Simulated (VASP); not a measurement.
# Which native defect does TiAs form most easily?, part 2 of 3

Aim: formation energies of the vacancies and antisites of TiAs, in the two limits of its composition. The start is a cell from a database of measured crystal structures.

VASP 6.6.1, plane waves and PAW; the level of theory is named at each step.

So far. Step 6 (Reference Ti): The run ended after 6 ionic steps, 0.054 eV below its first step, once forces and stress met EDIFFG = -0.02. Step 6 (Reference Ti): Energy at zero smearing: -16.56426 eV.

The database entry behind the starting cell differs from later determinations by our own check (an axis about 2.0 % long against later determinations), so it need not match the best structure at ambient conditions.

**7. The defect cell, 31 atoms, defect Ti vacancy**

This step: PBEsol; plane waves and PAW (As, Ti) (VASP 6.6.1).

System of this step: Ti15As16. The cell holds 31 atoms: 16 As and 15 Ti. Its edges and angles: a = 7.197 Å, b = 7.197 Å, c = 11.961 Å, α = 90.0°, β = 90.0°, γ = 120.0°. It derives from TiAs. Nearest the centre at fractional (0.333, 0.167, 0.883): As15 at 2.51 Å, As16 at 2.51 Å, As13 at 2.51 Å, As5 at 2.61 Å, As6 at 2.61 Å, As7 at 2.61 Å, Ti24 at 3.17 Å, Ti28 at 3.49 Å.

The host is treated as a metal, since its gap is under 0.3 eV or closed. The run keeps 6 symmetry operations, which cuts the number of k-points but bars distortions that break them. The atoms relax at the host's fixed cell.

The input, INCAR:

```
SYSTEM = Ti15As16
PREC = Normal
ENCUT = 300
EDIFF = 1E-05
NELM = 120
ISMEAR = 1
SIGMA = 0.2
LREAL = Auto
ALGO = Fast
GGA = PS
NBANDS = 96
LASPH = .TRUE.
LORBIT = 11
LWAVE = .FALSE.
LCHARG = .TRUE.
KPAR = 4
NCORE = 2
IBRION = 2
NSW = 50
ISIF = 2
EDIFFG = -0.03
POTIM = 0.4
MAXMIX = 40
ISYM = 2
```

The input, POSCAR:

```
Ti15As16
1.0
    7.1968045060      0.0000000000      0.0000000000
   -3.5984022530      6.2326155282      0.0000000000
    0.0000000000      0.0000000000     11.9612722151
As Ti
16 15
Direct
    0.3333333300      0.1666666700      0.2500000000
    0.3333333300      0.6666666700      0.2500000000
    0.8333333300      0.1666666700      0.2500000000
    0.8333333300      0.6666666700      0.2500000000
    0.1666666700      0.3333333300      0.7500000000
    0.1666666700      0.8333333300      0.7500000000
    0.6666666700      0.3333333300      0.7500000000
    0.6666666700      0.8333333300      0.7500000000
    0.0000000000      0.0000000000      0.5000000000
    0.0000000000      0.5000000000      0.5000000000
    0.5000000000      0.0000000000      0.5000000000
    0.5000000000      0.5000000000      0.5000000000
    0.0000000000      0.0000000000      0.0000000000
    0.0000000000      0.5000000000      0.0000000000
    0.5000000000      0.0000000000      0.0000000000
    0.5000000000      0.5000000000      0.0000000000
    0.3333333300      0.6666666700      0.8826302600
    0.8333333300      0.1666666700      0.8826302600
    0.8333333300      0.6666666700      0.8826302600
    0.1666666700      0.3333333300      0.3826302600
    0.1666666700      0.8333333300      0.3826302600
    0.6666666700      0.3333333300      0.3826302600
    0.6666666700      0.8333333300      0.3826302600
    0.3333333300      0.1666666700      0.6173697400
    0.3333333300      0.6666666700      0.6173697400
    0.8333333300      0.1666666700      0.6173697400
    0.8333333300      0.6666666700      0.6173697400
    0.1666666700      0.3333333300      0.1173697400
    0.1666666700      0.8333333300      0.1173697400
    0.6666666700      0.3333333300      0.1173697400
    0.6666666700      0.8333333300      0.1173697400
```

The input, KPOINTS:

```
Automatic mesh
0
Gamma
4 4 2
0 0 0
```

Potentials, in the order of the species: As and Ti (PBE family, release 64).

Started as:

```sh
> mpirun -np 8 vasp_std
```

It took 3.7 min on 8 MPI ranks of Intel Xeon Platinum 8259CL at 2.50GHz (Skylake/Cascade Lake), shared host; peak memory 1.8 GiB; 24 min of CPU time.

The run keeps the 6 symmetry operations of its start, so it cannot find a distortion of lower symmetry.

Relaxation path:

```csv
step,energy less that of the first step (eV),largest force (eV/Å)
1,0.0000,0.9762
2,-0.1310,0.6046
3,-0.1883,0.6449
4,-0.2260,0.4662
5,-0.2499,0.1842
6,-0.2641,0.0931
7,-0.2654,0.1032
8,-0.2681,0.0251
```

The atoms that moved most (Å):

```csv
atom,dx,dy,dz,length
As15,-0.097,0.056,-0.100,0.150
As13,0.097,0.056,-0.100,0.150
As16,0.000,-0.113,-0.100,0.150
Ti25,-0.040,-0.023,0.045,0.065
Ti26,0.000,0.046,0.045,0.065
Ti27,0.040,-0.023,0.045,0.065
As7,-0.036,-0.021,0.039,0.057
As6,0.000,0.042,0.039,0.057
```

Final coordinates:

```cif
data_structure
_symmetry_space_group_name_H-M 'P 1'
_symmetry_Int_Tables_number 1
_cell_length_a 7.1968
_cell_length_b 7.1968
_cell_length_c 11.9613
_cell_angle_alpha 90.000
_cell_angle_beta 90.000
_cell_angle_gamma 120.000
_cell_volume 536.52
loop_
_atom_site_label
_atom_site_type_symbol
_atom_site_fract_x
_atom_site_fract_y
_atom_site_fract_z
_atom_site_occupancy
As1 As 0.33333 0.16667 0.25041 1
As2 As 0.33582 0.66791 0.24885 1
As3 As 0.83209 0.16418 0.24885 1
As4 As 0.83209 0.66791 0.24885 1
As5 As 0.17001 0.32999 0.75326 1
As6 As 0.17001 0.84003 0.75326 1
As7 As 0.65997 0.32999 0.75326 1
As8 As 0.66667 0.83333 0.75044 1
As9 As 0.99790 0.99895 0.50193 1
As10 As 0.00000 0.50000 0.49889 1
As11 As 0.50105 0.99895 0.50193 1
As12 As 0.50105 0.50210 0.50193 1
As13 As 0.01806 0.00903 0.99167 1
As14 As 0.00000 0.50000 0.00077 1
As15 As 0.49097 0.00903 0.99167 1
As16 As 0.49097 0.48195 0.99167 1
Ti17 Ti 0.33496 0.66748 0.88361 1
Ti18 Ti 0.83252 0.16504 0.88361 1
Ti19 Ti 0.83252 0.66748 0.88361 1
Ti20 Ti 0.16734 0.33266 0.38218 1
Ti21 Ti 0.16734 0.83468 0.38218 1
Ti22 Ti 0.66532 0.33266 0.38218 1
Ti23 Ti 0.66667 0.83333 0.38070 1
Ti24 Ti 0.33333 0.16667 0.62061 1
Ti25 Ti 0.32589 0.66294 0.62114 1
Ti26 Ti 0.83706 0.17411 0.62114 1
Ti27 Ti 0.83706 0.66294 0.62114 1
Ti28 Ti 0.16760 0.33240 0.11787 1
Ti29 Ti 0.16760 0.83521 0.11787 1
Ti30 Ti 0.66479 0.33240 0.11787 1
Ti31 Ti 0.66667 0.83333 0.11403 1
```

This step gave:

```yaml
electronic_cycles: 111
electrons: 140
free_energy_toten: -234.5897 eV
energy_at_zero_smearing: -234.6096 eV
fermi_energy: 4.964 eV
```

Valence density in the ac plane at fractional y = 0.167, through the centre, with atoms of As and Ti within 0.45 Å of it. It is the smooth field of the valence electrons, not physical close to the nuclei.

Ten even steps from '0' (0.0 e/Å³) to '9' (1.1 e/Å³), each cell a mean:
```
33321100113333211112
22211000011222235532
11100000001111269952
11110000001111246642
22211000011222222222
33321111122332211112
23322111122332211112
22222233222222223322
11112598521111259842
11112588421111258842
22222222222222222222
33332111123333211112
33322111123333211112
22221100112222110011
11111111111111111111
11112233221111223322
21123555532112355553
21124400442112440044
21124522542112452254
11123444431112345543
11111222211111122221
12211111111221111111
23321100112332110111
34432100123443211112
```
Columns run along a (7.2 Å), rows up along c (12.0 Å). Atoms in or near the plane, at fractional coordinates: As at (0.33, 0.25), As at (0.83, 0.25), Ti at (0.83, 0.88), Ti at (0.33, 0.62), Ti at (0.84, 0.62).

The run ended after 8 ionic steps, 0.268 eV below its first step, once the forces on the free atoms met EDIFFG = -0.03.

The 6 first neighbours (As) lie 2.56 Å from the site on average (2.51 to 2.61) in the perfect crystal and 2.46 Å on average after the relaxation (-4.0 %, spread from 2.36 to 2.56 Å).

**8. This defect's formation energies, 31 atoms, defect vacancy, element Ti**

This step: point defect, PBEsol; plane waves and PAW (VASP 6.6.1).

Derived from the runs above.

Numbers from this step:

| Property | Result |
| --- | --- |
| formation energy of the neutral defect | 2.431 eV |
| host formation enthalpy | -0.9695 eV/atom |

Formation energy:

```
formation energy (eV)  largest move (Å)
                2.431            0.1503
```

The formation energy is the energy of the relaxed defect cell less that of the perfect cell, with each removed atom booked to its reference and each added atom taken from it.

References, in eV an atom: As -5.112 (crystal R-3m) and Ti -8.282 (crystal P6_3/mmc). They were run at the supercell's cutoff and functional, without U, and count each element from its own phase.

**9. Relaxing the defect, 31 atoms, defect As vacancy**

This step: PBEsol; plane waves and PAW (As, Ti) (VASP 6.6.1).

System of this step: Ti16As15. The cell holds 31 atoms: 15 As and 16 Ti. Cell: a = 7.197 Å, b = 7.197 Å, c = 11.961 Å, α = 90.0°, β = 90.0°, γ = 120.0°. It derives from TiAs. Nearest the centre at fractional (0.333, 0.167, 0.250): Ti28 at 2.61 Å, Ti20 at 2.61 Å, Ti29 at 2.61 Å, Ti21 at 2.61 Å, Ti22 at 2.61 Å, Ti30 at 2.61 Å, As1 at 3.60 Å, As2 at 3.60 Å.

INCAR, as its differences from that of step 7:

```diff
@@ -1,2 +1,2 @@
-SYSTEM = Ti15As16
+SYSTEM = Ti16As15
 PREC = Normal
```

POSCAR, as its differences from that of step 7:

```diff
@@ -1,2 +1,2 @@
-Ti15As16
+Ti16As15
 1.0
@@ -6,5 +6,4 @@
 As Ti
-16 15
+15 16
 Direct
-    0.3333333300      0.1666666700      0.2500000000
     0.3333333300      0.6666666700      0.2500000000
@@ -24,2 +23,3 @@
     0.5000000000      0.5000000000      0.0000000000
+    0.3333333300      0.1666666700      0.8826302600
     0.3333333300      0.6666666700      0.8826302600
```

KPOINTS is that of step 7.

Started as:

```sh
> mpirun -np 8 vasp_std
```

The job ended after 3.6 min (8 MPI ranks; peak memory 1.8 GiB; 23 min of CPU time).

This run has no spin polarisation. Its electron count is odd, so without a moment it is a metal by construction.

Step by step:

```csv
step,energy less that of the first step (eV),largest force (eV/Å)
1,0.0000,0.4999
2,-0.0634,0.3370
3,-0.0891,0.5301
4,-0.1224,0.4060
5,-0.1484,0.1722
6,-0.1639,0.1328
7,-0.1742,0.1042
8,-0.1796,0.0993
9,-0.1797,0.0852
10,-0.1814,0.0229
```

The atoms that moved most (Å):

| atom | dx | dy | dz | length |
| --- | --- | --- | --- | --- |
| Ti20 | -0.094 | 0.054 | 0.017 | 0.110 |
| Ti28 | -0.094 | 0.054 | -0.017 | 0.110 |
| Ti22 | 0.094 | 0.054 | 0.017 | 0.110 |
| Ti30 | 0.094 | 0.054 | -0.017 | 0.110 |
| Ti29 | 0.000 | -0.108 | -0.017 | 0.110 |
| Ti21 | 0.000 | -0.108 | 0.017 | 0.110 |
| As13 | 0.000 | 0.000 | -0.076 | 0.076 |
| As9 | 0.000 | 0.000 | 0.076 | 0.076 |

The relaxed structure:

```cif
data_structure
_symmetry_space_group_name_H-M 'P 1'
_symmetry_Int_Tables_number 1
_cell_length_a 7.1968
_cell_length_b 7.1968
_cell_length_c 11.9613
_cell_angle_alpha 90.000
_cell_angle_beta 90.000
_cell_angle_gamma 120.000
_cell_volume 536.52
loop_
_atom_site_label
_atom_site_type_symbol
_atom_site_fract_x
_atom_site_fract_y
_atom_site_fract_z
_atom_site_occupancy
As1 As 0.33198 0.66599 0.25000 1
As2 As 0.83401 0.16802 0.25000 1
As3 As 0.83401 0.66599 0.25000 1
As4 As 0.16757 0.33243 0.75000 1
As5 As 0.16757 0.83513 0.75000 1
As6 As 0.66487 0.33243 0.75000 1
As7 As 0.66667 0.83333 0.75000 1
As8 As 0.00258 0.00129 0.49629 1
As9 As 0.00000 0.50000 0.50638 1
As10 As 0.49871 0.00129 0.49629 1
As11 As 0.49871 0.49742 0.49629 1
As12 As 0.00258 0.00129 0.00371 1
As13 As 0.00000 0.50000 0.99362 1
As14 As 0.49871 0.00129 0.00371 1
As15 As 0.49871 0.49742 0.00371 1
Ti16 Ti 0.33333 0.16667 0.88508 1
Ti17 Ti 0.33851 0.66926 0.88232 1
Ti18 Ti 0.83074 0.16149 0.88232 1
Ti19 Ti 0.83074 0.66926 0.88232 1
Ti20 Ti 0.15797 0.34203 0.38403 1
Ti21 Ti 0.15797 0.81593 0.38403 1
Ti22 Ti 0.68407 0.34203 0.38403 1
Ti23 Ti 0.66667 0.83333 0.38294 1
Ti24 Ti 0.33333 0.16667 0.61492 1
Ti25 Ti 0.33851 0.66926 0.61768 1
Ti26 Ti 0.83074 0.16149 0.61768 1
Ti27 Ti 0.83074 0.66926 0.61768 1
Ti28 Ti 0.15797 0.34203 0.11597 1
Ti29 Ti 0.15797 0.81593 0.11597 1
Ti30 Ti 0.68407 0.34203 0.11597 1
Ti31 Ti 0.66667 0.83333 0.11706 1
```

This step gave:

```
electronic cycles       : 102
electrons               : 139
free energy (TOTEN)     : -236.5815 eV
energy at zero smearing : -236.5791 eV
Fermi energy            : 5.011 eV
```

Valence density in the ac plane at fractional y = 0.167, through the centre, with atoms of As and Ti within 0.45 Å of it. It is the smooth field of the valence electrons, not physical close to the nuclei.

Ten even steps from '0' (0.0 e/Å³) to '9' (1.1 e/Å³), each cell a mean:
```
23322111123332211112
22222355322222235532
11112599521111259952
11112466321111246642
22222111122222222222
23322111122332211112
23322111122332211112
22222222222222223322
11112588421111258852
11112598521111258842
22222233222222223322
33332111123333211112
33332111123333211112
23221100112222110111
11111000011111111111
11100000000111223322
21000000000012355553
21000000000012440044
21000000000012452254
11000000000011344442
11110000001111122221
12211000011221111111
23321100112332111111
34432111123443211112
```
Columns run along a (7.2 Å), rows up along c (12.0 Å). Atoms in or near the plane, at fractional coordinates: As at (0.83, 0.25), Ti at (0.33, 0.89), Ti at (0.83, 0.88), Ti at (0.33, 0.61), Ti at (0.83, 0.62).

The run ended after 10 ionic steps, 0.181 eV below its first step, once the forces on the free atoms met EDIFFG = -0.03.

The 6 first neighbours (Ti) lie 2.61 Å from the site in the perfect crystal and 2.71 Å on average after the relaxation (+3.7 %).

**10. This defect's formation energies, 31 atoms, defect vacancy, element As**

This step: point defect, PBEsol; plane waves and PAW (VASP 6.6.1).

No new run; the numbers come from the runs before.

Numbers from this step:

```
formation energy of the neutral defect : 3.632 eV
```

Formation energy:

```csv
formation energy (eV),largest move (Å)
3.632,0.1097
```

E_f is E(defect cell) less E(perfect cell), corrected for the atoms exchanged with their references.

References, in eV an atom: As -5.112 (crystal R-3m) and Ti -8.282 (crystal P6_3/mmc). They were run at the supercell's cutoff and functional, without U, and count each element from its own phase.

**11. The defect cell, 32 atoms, defect Ti on the As site**

This step: PBEsol, spin-polarised, with small moments to start from; plane waves and PAW (Ti, As) (VASP 6.6.1).

System of this step: Ti17As15. The cell holds 32 atoms: 17 Ti and 15 As. Its edges and angles: a = 7.197 Å, b = 7.197 Å, c = 11.961 Å, α = 90.0°, β = 90.0°, γ = 120.0°. It derives from TiAs. Nearest the centre at fractional (0.333, 0.167, 0.250): Ti1 at 0.00 Å, Ti14 at 2.61 Å, Ti6 at 2.61 Å, Ti15 at 2.61 Å, Ti7 at 2.61 Å, Ti8 at 2.61 Å, Ti16 at 2.61 Å, As18 at 3.60 Å.

INCAR, as its differences from that of step 9:

```diff
@@ -1,2 +1,2 @@
-SYSTEM = Ti16As15
+SYSTEM = Ti17As15
 PREC = Normal
@@ -11,3 +11,6 @@
 NBANDS = 96
+ISPIN = 2
+MAGMOM = 0.6 0 0 0 0 0.6 0.6 0 0 0 0 0 0 0.6 0 0 0 0 0 0 0 0 0 0 0 0 0 0 0 0 0 0
 LASPH = .TRUE.
+LMAXMIX = 4
 LORBIT = 11
```

The input, POSCAR:

```
Ti17As15
1.0
    7.1968045060      0.0000000000      0.0000000000
   -3.5984022530      6.2326155282      0.0000000000
    0.0000000000      0.0000000000     11.9612722151
Ti As
17 15
Direct
    0.3333333300      0.1666666700      0.2500000000
    0.3333333300      0.1666666700      0.8826302600
    0.3333333300      0.6666666700      0.8826302600
    0.8333333300      0.1666666700      0.8826302600
    0.8333333300      0.6666666700      0.8826302600
    0.1666666700      0.3333333300      0.3826302600
    0.1666666700      0.8333333300      0.3826302600
    0.6666666700      0.3333333300      0.3826302600
    0.6666666700      0.8333333300      0.3826302600
    0.3333333300      0.1666666700      0.6173697400
    0.3333333300      0.6666666700      0.6173697400
    0.8333333300      0.1666666700      0.6173697400
    0.8333333300      0.6666666700      0.6173697400
    0.1666666700      0.3333333300      0.1173697400
    0.1666666700      0.8333333300      0.1173697400
    0.6666666700      0.3333333300      0.1173697400
    0.6666666700      0.8333333300      0.1173697400
    0.3333333300      0.6666666700      0.2500000000
    0.8333333300      0.1666666700      0.2500000000
    0.8333333300      0.6666666700      0.2500000000
    0.1666666700      0.3333333300      0.7500000000
    0.1666666700      0.8333333300      0.7500000000
    0.6666666700      0.3333333300      0.7500000000
    0.6666666700      0.8333333300      0.7500000000
    0.0000000000      0.0000000000      0.5000000000
    0.0000000000      0.5000000000      0.5000000000
    0.5000000000      0.0000000000      0.5000000000
    0.5000000000      0.5000000000      0.5000000000
    0.0000000000      0.0000000000      0.0000000000
    0.0000000000      0.5000000000      0.0000000000
    0.5000000000      0.0000000000      0.0000000000
    0.5000000000      0.5000000000      0.0000000000
```

KPOINTS is that of step 9.

PAW data sets: Ti and As (PBE family, release 64).

Started as:

```sh
> mpirun -np 8 vasp_std
```

Elapsed: 15 min, on 8 MPI ranks; peak memory 3.4 GiB; 1.6 h of CPU time.

Relaxation path:

| step | energy less that of the first step (eV) | largest force (eV/Å) |
| --- | --- | --- |
| 1 | 0.0000 | 0.5324 |
| 2 | -0.0689 | 0.3346 |
| 3 | -0.0912 | 0.5322 |
| 4 | -0.1201 | 0.4188 |
| 5 | -0.1565 | 0.1733 |
| 6 | -0.1250 | 0.3196 |
| 7 | -0.1617 | 0.1171 |
| 8 | -0.1695 | 0.0598 |
| 9 | -0.1706 | 0.0666 |
| 10 | -0.1724 | 0.0326 |
| 11 | -0.1724 | 0.0324 |
| 12 | -0.1731 | 0.0114 |

The atoms that moved most (Å):

| atom | dx | dy | dz | length |
| --- | --- | --- | --- | --- |
| Ti16 | 0.074 | 0.043 | -0.042 | 0.096 |
| Ti8 | 0.074 | 0.043 | 0.042 | 0.096 |
| Ti15 | 0.000 | -0.086 | -0.042 | 0.096 |
| Ti7 | 0.000 | -0.086 | 0.042 | 0.096 |
| Ti14 | -0.074 | 0.043 | -0.042 | 0.096 |
| Ti6 | -0.074 | 0.043 | 0.042 | 0.095 |
| As30 | 0.000 | 0.000 | -0.086 | 0.086 |
| As26 | 0.000 | 0.000 | 0.086 | 0.086 |

The relaxed structure:

```xyz
32
Lattice="7.1968 0.0000 0.0000 -3.5984 6.2326 0.0000 0.0000 0.0000 11.9613" Properties=species:S:1:pos:R:3 pbc="T T T"
Ti    1.7993    1.0388    2.9903
Ti    1.7992    1.0387   10.5453
Ti    0.0419    4.1792   10.5459
Ti    5.3976    0.9904   10.5459
Ti    3.5565    4.1792   10.5459
Ti   -0.0742    2.1203    4.6190
Ti   -1.7992    5.1082    4.6190
Ti    3.6726    2.1204    4.6191
Ti    1.7992    5.1938    4.5917
Ti    1.7992    1.0388    7.3967
Ti    0.0418    4.1792    7.3961
Ti    5.3976    0.9904    7.3960
Ti    3.5565    4.1792    7.3961
Ti   -0.0742    2.1203    1.3616
Ti   -1.7992    5.1082    1.3616
Ti    3.6726    2.1204    1.3616
Ti    1.7992    5.1938    1.3889
As   -0.0075    4.1507    2.9903
As    5.3976    1.0474    2.9903
As    3.6059    4.1507    2.9903
As    0.0008    2.0770    8.9710
As   -1.7992    5.1948    8.9710
As    3.5976    2.0770    8.9710
As    1.7992    5.1939    8.9709
As    0.0114    0.0066    5.9684
As   -1.7992    3.1163    6.0670
As    3.5870    0.0066    5.9684
As    1.7992    3.1031    5.9684
As    0.0114    0.0066    0.0122
As   -1.7992    3.1163   -0.0864
As    3.5870    0.0066    0.0122
As    1.7992    3.1031    0.0122
```

The run ended after 12 ionic steps, 0.173 eV below its first step, once the forces on the free atoms met EDIFFG = -0.03.

The 6 first neighbours (Ti) lie 2.61 Å from the site in the perfect crystal and 2.71 Å on average after the relaxation (+3.6 %).

**12. Energies of this defect, 32 atoms, defect substitution, element As**

This step: point defect, PBEsol; plane waves and PAW (VASP 6.6.1).

No new run; the numbers come from the runs before.

Formation energy:

| formation energy (eV) | largest move (Å) |
| --- | --- |
| 4.5 | 0.09553 |

E_f is E(defect cell) less E(perfect cell), corrected for the atoms exchanged with their references.

References, in eV an atom: As -5.112 (crystal R-3m) and Ti -8.282 (crystal P6_3/mmc). They were run at the supercell's cutoff and functional, without U, and count each element from its own phase.

(Part 2 of 3 ends here.)

[Lines on the potential files, build, host, timing and source positions are cut from VASP's logs without a mark.]

[Logs are printed without paths, hosts, clocks, repeated set-up lines and the standing remarks that a program may print on its own settings, such as how far it seeks lower states.]

[Hosts, paths, dates, database ids (printed as entryN), source tags and the programs' standing remarks are cut or masked in the printed files.]

[Runs that stopped without an error message from VASP are left out.]

[In band tables of VASP the shares of atoms and orbitals are scaled to a sum of 1 inside the atoms' spheres.]
